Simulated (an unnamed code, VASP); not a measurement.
# GaP: VASP beside the unnamed code, part 2 of 2

Wanted: the spread between two codes on one cell, functional and k mesh. The cell is taken from a series of runs on this material, whose earlier steps may have relaxed, scaled, displaced or heated it; both programs get it as it stands.

VASP 6.6.1 and the unnamed code.

So far: Set-up; VASP: zone-centre phonons, PBE.

## Step 3: unnamed code: zone-centre phonons, PBE

Level of this step: the unnamed code beside VASP: Kohn-Sham DFT, plane waves, PBE (unnamed code).

The unnamed code runs on its PAW soft_1 files.

The same cell, functional and mesh now go to the unnamed code, which takes its cutoff from its data sets.

File input.yaml:

```yaml
crystal:
  lattice:
    - [0.0, 2.779120848, 2.6706621374]
    - [2.779120848, 0.0, 2.6706621374]
    - [2.779120848, 2.779120848, 0.0]
  atoms:
    - { symbol: P, position: [0.75, 0.75, 0.75] }
    - { symbol: Ga, position: [0.0, 0.0, 0.0] }
kpoints:
  mp_grid: { grid: [12, 12, 12] }
hamiltonian:
  xc: pbe
  pseudopotentials: { kind: paw, paw: { folder: soft_1 } }
scf:
  occupations: { method: fixed }
output:
  eigenvalues: true
phonons:
  method: dfpt
  dielectric: true
  rigid_motions: translations
```

On the command line:

```console
$ dft run input.yaml --threads 4 --pin off --max-ram 10240MiB --backend cpu --events-out ev --progress --plain --runs-dir out
```

Numbers of over 12 decimals in the logs are rounded to 6 here.

What it wrote:

```text
Engine: dft, aarch64-unknown-linux-gnu
Pseudopotentials: kind: paw
Pseudopotential: P, paw, valence charge 5, recommended cutoff 420 eV (normal), soft_1/P.paw
Pseudopotential: Ga, paw, valence charge 13, recommended cutoff 420 eV (normal), soft_1/Ga.paw
Functional definition: PBE
  parameter kappa = 0.804
  parameter beta = 0.066725
  exchange = pbe_x(kappa = kappa, mu = beta*pi^2/3)
  correlation = pbe_c(beta = beta)
Crystal: 2 atoms, lattice volume = 41.254 Å³
Basis set: ecut = 420 eV, 829 PW (Γ), exchange–correlation on 54×54×54 points (8 copies of the dense FFT grid, shifted against one another)
Bands: 13, of which v1, the nominal top of the filled ones, is band 9 counted from 1 (8 counted from 0)
Symmetry: 8 space group operations
k-points: 868 of 1728 (irreducible under 1 space group operation, time reversal used)
Non-local potential: P, projectors of the file, l = 0: 2, l = 1: 2, l = 2: 1
Non-local potential: Ga, projectors of the file, l = 0: 2, l = 1: 2, l = 2: 3, l = 3: 1
PAW form: soft (Blöchl's): semilocal exchange-correlation on the pseudo side does not see the compensation charge
PAW one-centre angular grid: P, 110 points (default); XC on 64 Gauss nodes
PAW one-centre angular grid: Ga, 590 points (default); XC on 64 Gauss nodes
Initial density: superposition of atomic densities (chi_scale 0.1, normalization cell, long waves kept (reshape's long-wave potential 0.00 eV rms))
Initial wavefunctions: pseudopotential atomic-orbital guess
Functional: x = pbe(κ = 0.804, μ = 0.219515), c = pbe(β = 0.066725)
SCF iter   1: F=—  HF=-4539.696740 eV  |F-HF|=—  |Δ(HF+E_count)|=         —  Δρ=4.57e-2  dr2=6.88e-1  ethr=3.10e-3  ⟨swp⟩=5.0  Hψ=60846  notcnv=0  defer=1684
preconditioner: auto → none  [insulator: Δε(μ)=1.613 eV  Ē_g=15.256 eV  n_scr=14 (ndim 8)  ℏωp=24.5 eV  f_vac=0.000  ε∞_Penn≈3.6]
SCF iter   2: F=—  HF=-4539.561179 eV  |F-HF|=—  |Δ(HF+E_count)|=   1.36e-1  Δρ=2.14e-2  dr2=1.02e-1  ethr=3.10e-3  ⟨swp⟩=2.1  Hψ=20830  notcnv=0  defer=1623
SCF iter   3: F=—  HF=-4539.557762 eV  |F-HF|=—  |Δ(HF+E_count)|=   3.42e-3  Δρ=5.64e-3  dr2=1.27e-2  ethr=5.65e-4  ⟨swp⟩=3.0  Hψ=20854  notcnv=0  defer=1714
SCF iter   4: F=—  HF=-4539.554450 eV  |F-HF|=—  |Δ(HF+E_count)|=   3.31e-3  Δρ=2.14e-3  dr2=7.72e-4  ethr=7.08e-5  ⟨swp⟩=2.3  Hψ=21183  notcnv=0  defer=1728
SCF iter   5: F=—  HF=-4539.554053 eV  |F-HF|=—  |Δ(HF+E_count)|=   3.97e-4  Δρ=4.46e-4  dr2=3.35e-5  ethr=4.29e-6  ⟨swp⟩=2.0  Hψ=20834  notcnv=0  defer=1734
SCF iter   6: F=—  HF=-4539.554072 eV  |F-HF|=—  |Δ(HF+E_count)|=   1.90e-5  Δρ=4.06e-5  dr2=3.00e-7  ethr=1.86e-7  ⟨swp⟩=2.5  Hψ=17396  notcnv=0  defer=865
SCF iter   7: F=—  HF=-4539.554072 eV  |F-HF|=—  |Δ(HF+E_count)|=   2.40e-8  Δρ=5.45e-6  dr2=9.49e-9  ethr=1.67e-9  ⟨swp⟩=2.0  Hψ=19091  notcnv=0  defer=19
SCF iter   8: F=-4539.554072 eV  HF=-4539.554072 eV  |F-HF|=2.91e-11  |Δ(HF+E_count)|=   2.21e-8  Δρ=2.17e-7  dr2=1.43e-11  ethr=1.00e-12  ⟨swp⟩=8.0  Hψ=90054  notcnv=0
SCF 1 converged in 8 iterations: F = -4539.554072 eV  dr2 = 1.43e-11
  greatest PAW one-centre occupation: 0.994 electrons in one spin orbital (limit 2), on the Ga atom at site 1 (counted from 0), in its partial waves of l = 2
NSCF: frozen V_eff on 3 k-points
DFPT response loops at Γ: preconditioner auto → none (the input reference at scf.mixing.eps_inf says where Resta's filter doesn't serve); β = 0.50; Broyden in place of MSR1
── the response to a field inside a basis, on 12×12×12 k-points: an SCF that follows is theirs, and a resumed run solves both again ──
Bands: 10, of which v1, the nominal top of the filled ones, is band 9 counted from 1 (8 counted from 0)
k-points: 468 of 1728 (irreducible under 2 space group operations, time reversal used)
Initial density: handed on by an earlier stage of this run
Initial wavefunctions: pseudopotential atomic-orbital guess (no wavefunctions were taken with the density)
Eigensolver: Dense (468 Hₖ)
SCF iter   1: F=—  HF=-4539.553593 eV  |F-HF|=—  |Δ(HF+E_count)|=         —  Δρ=2.05e-4  dr2=6.67e-6  ethr=1.00e-1
preconditioner: auto → none  [insulator: Δε(μ)=1.403 eV  Ē_g=13.092 eV  n_scr=14 (ndim 8)  ℏωp=24.5 eV  f_vac=0.008  ε∞_Penn≈4.5]
SCF iter   2: F=—  HF=-4539.553592 eV  |F-HF|=—  |Δ(HF+E_count)|=   8.78e-7  Δρ=1.58e-4  dr2=4.22e-6  ethr=3.70e-8
SCF iter   3: F=—  HF=-4539.553593 eV  |F-HF|=—  |Δ(HF+E_count)|=   1.19e-6  Δρ=3.88e-5  dr2=6.41e-7  ethr=2.35e-8
SCF iter   4: F=-4539.553592 eV  HF=-4539.553592 eV  |F-HF|=6.59e-9  |Δ(HF+E_count)|=   7.97e-7  Δρ=5.92e-6  dr2=1.09e-8  ethr=3.56e-9
SCF 1 converged in 4 iterations: F = -4539.553592 eV  dr2 = 1.09e-8
DFPT response loops at Γ: mixed as the last ones told, above
WARN: field response: ε∞ stands inside a basis, on 12×12×12 points; the force constants stand on the 12×12×12 k-mesh, whose period is 12.47 times the interband length at k = (0.0000, 0.0000, 0.0000), direct gap 1.525 eV, under 14: take them and everything formed from them as unconverged, and compare with a denser kpoints.mp_grid
SCF converged after 8 iterations
Free energy (F): -4539.554072 eV
Harris-Foulkes:  -4539.554072 eV  (|F-HF|=2.91e-11)
Internal energy: -4539.554072 eV  (E = F + TS)
E sigma→0 (E₀):  -4539.554072 eV
Fermi energy:    6.972701 eV
--- Per-component energies (eV) ---
  E_band       = -61.892477
  E_kinetic    = 180.226739
  E_local      = -1687.938023  (includes V_loc(G=0)·N_el)
  E_nonlocal   = -60.191422
  E_hartree    = 1019.242506
  E_xc         = -136.075820
  E_vxc        = -116.809146  (∫ρ·V_xc dr)
  E_paw        = -2550.207918  (= ΣΔE_a)
  E_vpaw       = -415.665426  (= ΣTr[D̂ρ^β])
  E_aug_tail   = -0.000205  (compensation charges beyond the density's cutoff)
  E_ewald      = -1304.609929
  E_smearing   = -0.000000  (= −TS)
  E_closure    = 0.000000  (closes the sum)
  Σ components = -4539.554072   (vs F -4539.554072, Δ=0.00e0)
--- Band table (eV; the first three rows and the last of 868) ---
  k-point 0: bands = [... 5 lower, -5.5122, 6.7659, 6.7659, 6.9727, 8.4976, 10.6796, 10.7662, 10.7662]
  k-point 1: bands = [... 5 lower, -5.4237, 5.9218, 6.6515, 6.8124, 9.0183, 10.8075, 10.9275, 10.9830]
  k-point 2: bands = [... 5 lower, -5.1646, 4.4629, 6.3799, 6.5734, 9.1585, 11.2345, 11.2734, 11.8256]
  k-point 867: bands = [... 5 lower, -3.5063, 0.3150, 5.5915, 5.9011, 8.4226, 11.4128, 11.7417, 15.0950]
--- Phonons (Γ-DFPT): 4 representative perturbations + reference, on 868 of 1728 k-points (Σ response iterations 12) ---
  k mesh reduced under 1 symmetry operation, with k and −k counted as one. Each operation leaves every solved perturbation unchanged. A smaller set is not considered because the run solves the response to a homogeneous field
  ASR residual: 7.173e-5 → 0.000e0 eV/Å²; symmetrization residual: 1.216e-5 eV/Å²
  ASR residual per site (eV/Å²): 7.17e-5 6.86e-5
  Γ frequencies (cm⁻¹): 0.00 0.00 0.00 347.96 349.29 349.29
  ε∞ (high-frequency dielectric tensor):
       10.692527    -0.000000    -0.000000
       -0.000000    10.692527    -0.000000
       -0.000000    -0.000000    10.326973
  ε⁰ (static dielectric tensor: ions relaxed, cell fixed):
       12.986187    -0.000000    -0.000000
       -0.000000    12.986187    -0.000000
       -0.000000    -0.000000    12.280521
  ε⁰ − ε∞ (ionic part):
        2.293660    -0.000000     0.000000
       -0.000000     2.293660    -0.000000
        0.000000    -0.000000     1.953548
  softest optical mode at Γ: 347.96 cm⁻¹; the repairs (sum rule, projections) moved no ω² at Γ by more than (1.13 cm⁻¹)²
  Born effective charges Z* (e; rows j = field, columns β = displacement):
    site 0:
        -2.24311    0.00000   -0.00000
         0.00000   -2.24311    0.00000
        -0.00000    0.00000   -2.06222
    site 1:
         2.24311   -0.00000    0.00000
        -0.00000    2.24311   -0.00000
         0.00000   -0.00000    2.06222
  Z* charge neutrality: 2.651e-4 e pre-enforcement
  solved inside a basis spanned on kpoints, on 12×12×12 k-points, its susceptibility summed on 16×16×16: ε∞ is read to err by 3.3e-2, Z* by 1.4e-2 e (field_mesh: kpoints solves on kpoints); Z* is corrected for what the basis lacks
  optical modes at Γ without the LO–TO term, one row a degenerate level:
      ω (cm⁻¹)  modes    IR ((D/Å)²/amu)
        347.96      1             4.5748
        349.29      2            10.8252
  optical modes at Γ + LO–TO along q̂ = [1.0000, 0.0000, 0.0000]:
      ω (cm⁻¹)  modes    IR ((D/Å)²/amu)
        347.96      1             4.5748
        349.29      1             5.4126
        384.94      1             5.4126
  optical modes at Γ + LO–TO along q̂ = [0.0000, 1.0000, 0.0000]:
      ω (cm⁻¹)  modes    IR ((D/Å)²/amu)
        347.96      1             4.5748
        349.29      1             5.4126
        384.94      1             5.4126
  optical modes at Γ + LO–TO along q̂ = [0.0000, 0.0000, 1.0000]:
      ω (cm⁻¹)  modes    IR ((D/Å)²/amu)
        349.29      2            10.8252
        379.44      1             4.5748
```

Elapsed: 1.9 min, on 4 threads of Arm Neoverse V1, shared host; peak memory 1.8 GiB.

Reading the cycles: dr2 is the Hartree energy of the density residual (eV), the measure of convergence; HF is the Harris–Foulkes estimate of the energy, which meets the free energy F at convergence.

## Step 4: Comparison

Known differences besides the potentials themselves: fixed occupations in the unnamed code, narrow Gaussian smearing in VASP; VASP's response is taken on the typed mesh, the unnamed code refines its own for the field response alone; the cutoff is 420 eV in the unnamed code and 500 eV in VASP. Total energies have different zeros and are not compared.

Both answers:

```csv
quantity,unnamed code,VASP,difference
ε∞ xx,10.69,10.81,-1.04 %
ε∞ yy,10.69,10.81,-1.04 %
ε∞ zz,10.33,10.48,-1.46 %
Born charge of P1 (mean of the diagonal) (e),-2.18,-2.21,+0.03
Born charge of Ga2 (mean of the diagonal) (e),2.18,2.21,-0.03
optical mode 1 (cm⁻¹),348.0,346.8,+0.34 %
optical mode 2 to 3 (cm⁻¹),349.3,347.9,+0.39 %
```

Modes are paired by rising frequency, not by their patterns, so a pair may set unlike modes beside each other; they are those without the splitting of longitudinal modes.

## Step 5: Results

| Item | Value |
| --- | --- |
| r.m.s. difference of the optical zone-centre modes, each program's sorted by frequency (zone-centre phonons, PBE) | 1.3 cm⁻¹ |
| difference in ε∞ zz (zone-centre phonons, PBE) | -1.5 % |

In words: The r.m.s. difference of the optical zone-centre modes, each program's sorted by frequency is 1.3 cm⁻¹ (zone-centre phonons, PBE). Among the rows given in per cent, the largest difference of the zone-centre phonons, PBE pair is in ε∞ zz, -1.5 %. How closely two codes agree says nothing of how well the functional describes the real material.

[Lines on the potential files, build, host, timing and source positions are cut from VASP's logs without a mark.]

[Logs are printed without paths, hosts, clocks, repeated set-up lines and the standing remarks that a program may print on its own settings, such as how far it seeks lower states.]

[Hosts, paths, dates, database ids (printed as entryN), source tags and the programs' standing remarks are cut or masked in the printed files.]

[VASP runs that did not converge can be left out without a line of their own.]
